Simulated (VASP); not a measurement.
# ZnF2: NMR shieldings

Aim: NMR shielding tensors and field gradients of ZnF2. The cell is of the rutile type, one of the forms listed for this formula, which need not be the common one. The start is a cell from a database of measured crystal structures.

Main program and level: VASP 6.6.1; PBE; plane waves and PAW (Zn, F), in the first sound run; inputs show where later runs differ.

This is a report of a sequence of runs, with most program output left out.

## (1) Set-up

The structure is tetragonal, space group P4_2/mnm (No. 136). Conventional cell: a = 4.705 Å, b = 4.705 Å, c = 3.134 Å, α = 90.00°, β = 90.00°, γ = 90.00°. Nearest to Zn lie 6 F at 2.01 to 2.05 Å. Nearest to F lie 3 Zn at 2.01 to 2.05 Å. Farther neighbours and most contacts between anions are not listed.

As a file:

```xyz
6
Lattice="4.7048 0.0000 0.0000 0.0000 4.7048 0.0000 0.0000 0.0000 3.1338" Properties=species:S:1:pos:R:3 pbc="T T T"
Zn    2.3524    2.3524    1.5669
Zn    0.0000    0.0000    0.0000
F     3.7751    0.9297    1.5669
F     3.2821    3.2821    0.0000
F     0.9297    3.7751    1.5669
F     1.4227    1.4227    0.0000
```

## (2) Ground state

A ground-state run shows first whether the cell has a gap, which the next steps need; its size sets how fine their mesh has to be.

File INCAR:

```
SYSTEM = ZnF2
PREC = Accurate
ENCUT = 520
EDIFF = 1E-07
NELM = 100
ISMEAR = 0
SIGMA = 0.01
LREAL = .FALSE.
ALGO = Normal
GGA = PE
NBANDS = 32
LORBIT = 11
LWAVE = .FALSE.
LCHARG = .FALSE.
KPAR = 2
```

File POSCAR:

```
ZnF2
1.0
    4.7048000000      0.0000000000      0.0000000000
    0.0000000000      4.7048000000      0.0000000000
    0.0000000000      0.0000000000      3.1338000000
Zn F
2 4
Direct
    0.5000000000      0.5000000000      0.5000000000
    0.0000000000      0.0000000000      0.0000000000
    0.8024000000      0.1976000000      0.5000000000
    0.6976000000      0.6976000000      0.0000000000
    0.1976000000      0.8024000000      0.5000000000
    0.3024000000      0.3024000000      0.0000000000
```

File KPOINTS:

```
Automatic mesh
0
Gamma
4 4 6
0 0 0
```

The projector-augmented-wave data sets are Zn and F (PBE family, release 64).

Launch:

```console
mpirun -np 2 vasp_std
```

The job ended after 31 s (2 MPI ranks of Intel Xeon Platinum 8259CL at 2.50GHz (Skylake/Cascade Lake), shared host; peak memory 0.37 GiB).

The gap is read on the k-mesh alone, so it is an upper bound where the band edges lie off the mesh.

A gap read on the k-mesh alone can miss the band edges.

Numbers from this step:

- free energy (TOTEN): -23.15 eV
- Fermi energy: -0.9802 eV
- pressure: 6.561 GPa
- gap on the k-mesh: 3.474 eV
- least direct gap on the k-mesh: 3.474 eV

The cell has a gap of 3.47 eV on this mesh and a pressure of +6.6 GPa, which holds the misfit of the given cell and coordinates with this functional, and any error of cutoff, mesh and data sets.

## (3) Shielding tensors

This step: chemical shifts by linear response (GIPAW), PBE; plane waves and PAW (Zn, F) (VASP 6.6.1).

LCHIMAG computes the induced currents by linear response. It needs tightly converged orbitals and a cutoff well above the default; LEFG adds the field gradients at no cost.

File INCAR:

```
SYSTEM = ZnF2
PREC = Accurate
ENCUT = 560
EDIFF = 1E-09
NELM = 100
ISMEAR = 0
SIGMA = 0.01
LREAL = .FALSE.
ALGO = Normal
GGA = PE
NBANDS = 32
LWAVE = .FALSE.
LCHARG = .FALSE.
KPAR = 2
LCHIMAG = .TRUE.
LEFG = .TRUE.
DQ = 0.001
ICHIBARE = 1
LNMR_SYM_RED = .TRUE.
```

POSCAR is that of step 2.

File KPOINTS:

```
Automatic mesh
0
Gamma
6 6 8
0 0 0
```

Launch:

```console
mpirun -np 2 vasp_std
```

Run time: 19 min. Hardware: 2 MPI ranks; peak memory 1.3 GiB; 37 min of CPU time.

This step gave:

```
free energy (TOTEN)            : -23.16 eV
Fermi energy                   : -1.063 eV
pressure                       : 6.575 GPa
gap on the k-mesh              : 3.475 eV
least direct gap on the k-mesh : 3.475 eV
```

Valence and core; the G = 0 term is that of a spherical sample. NMR shielding, by row:

```tsv
atom	isotropic shielding (ppm)	span (ppm)	skew	isotropic shielding without the G = 0 term (ppm)
Zn1	1830	81.51	0.1014	1821
Zn2	1830	81.51	0.1014	1821
F3	353.5	53.35	-0.1663	344.5
F4	353.5	53.35	-0.1663	344.5
F5	353.5	53.35	-0.1663	344.5
F6	353.5	53.35	-0.1663	344.5
```

Ordered as |Vzz| ≥ |Vxx| ≥ |Vyy|, the program's way. Electric field gradients, by row:

```tsv
atom	Vxx (V/Å²)	Vyy (V/Å²)	Vzz (V/Å²)	asymmetry
Zn1	-12.18	-11.03	23.21	0.05
Zn2	-12.18	-11.03	23.21	0.05
F3	64.48	25.4	-89.88	0.435
F4	64.48	25.4	-89.88	0.435
F5	64.48	25.4	-89.88	0.435
F6	64.48	25.4	-89.88	0.435
```

## (4) Another functional, PAW release LDA 64

This step: chemical shifts by linear response (GIPAW), LDA; plane waves and PAW (Zn, F) (VASP 6.6.1).

The functional is changed, to see how much the shieldings depend on it.

Changes to INCAR since step 3:

```diff
@@ -9,3 +9,3 @@
 ALGO = Normal
-GGA = PE
+GGA = CA
 NBANDS = 32
```

POSCAR is that of step 3.

KPOINTS is that of step 3.

PAW data sets: Zn and F (LDA family, release 64).

Launch:

```console
mpirun -np 2 vasp_std
```

Run time: 20 min. Hardware: 2 MPI ranks; peak memory 1.3 GiB; 40 min of CPU time.

The atoms bear forces, and field gradients depend strongly on their positions.

This step gave:

```
free energy (TOTEN)            : -27.00 eV
Fermi energy                   : -1.380 eV
pressure                       : -5.046 GPa
gap on the k-mesh              : 3.293 eV
least direct gap on the k-mesh : 3.293 eV
```

Valence and core; the G = 0 term is that of a spherical sample. NMR shielding, by row:

```tsv
atom	isotropic shielding (ppm)	span (ppm)	skew	isotropic shielding without the G = 0 term (ppm)
Zn1	1781	85.49	0.1126	1772
Zn2	1781	85.49	0.1126	1772
F3	337.8	56.31	-0.1781	328.7
F4	337.8	56.31	-0.1781	328.7
F5	337.8	56.31	-0.1781	328.7
F6	337.8	56.31	-0.1781	328.7
```

Ordered as |Vzz| ≥ |Vxx| ≥ |Vyy|, the program's way. Electric field gradients, by row:

```tsv
atom	Vxx (V/Å²)	Vyy (V/Å²)	Vzz (V/Å²)	asymmetry
Zn1	-12.63	-11.08	23.7	0.065
Zn2	-12.63	-11.08	23.7	0.065
F3	66.21	26.52	-92.73	0.428
F4	66.21	26.52	-92.73	0.428
F5	66.21	26.52	-92.73	0.428
F6	66.21	26.52	-92.73	0.428
```

Against the first shielding run the largest change is -48.9 ppm, on Zn1.

## (5) Summary

This step: chemical shifts by linear response (GIPAW), PBE, LDA; plane waves and PAW (VASP 6.6.1).

Derived from the runs above.

Isotropic shieldings. Cost is wall time times ranks on a shared host. Shieldings by setting:

```tsv
run	ENCUT (eV)	k mesh	Zn1, Wyckoff letter a (ppm)	F3, Wyckoff letter f (ppm)	cost (core minutes)
first shielding run	560	6x6x8	1830	353.5	37.94
another functional	560	6x6x8	1781	337.8	40.97
```

## (6) Summary of results

```yaml
zn_isotropic_shielding: 1830 ppm
f_isotropic_shielding: 353.5 ppm
```

In words: At PBE, in the first shielding run, the isotropic shieldings are Zn 1830 ppm; F 353.5 ppm. In the first shielding run the widest tensor is that of Zn1, with a span (largest less smallest principal value) of 81.5 ppm. The largest field gradient of that run is Vzz = -89.9 V/Å² at F3. Against the first shielding run, the one with another functional moves the shieldings by at most 49 ppm. Shifts were not obtained, since a shift is the shielding of a reference compound, computed alike, less these values. The G = 0 term is the part set by the sample's shape, taken here for a sphere. No finer mesh was run, so convergence in it isn't shown. VASP's guide advises LASPH and NLSPLINE for shieldings, which this input doesn't set; the effect wasn't tested. The cell is of the rutile type, one of the forms listed for this formula, which need not be the common one. The given cell is kept, although it stands at +6.6 GPa at PBE and ENCUT = 560 eV, which holds the mismatch of the given cell with this functional, any error of the entry itself and any basis-set error.

[Lines on the potential files, build, host, timing and source positions are cut from VASP's logs without a mark.]

[Logs are printed without paths, hosts, clocks, repeated set-up lines and the standing remarks that a program may print on its own settings, such as how far it seeks lower states.]

[Hosts, paths, dates, database ids (printed as entryN), source tags and the programs' standing remarks are cut or masked in the printed files.]
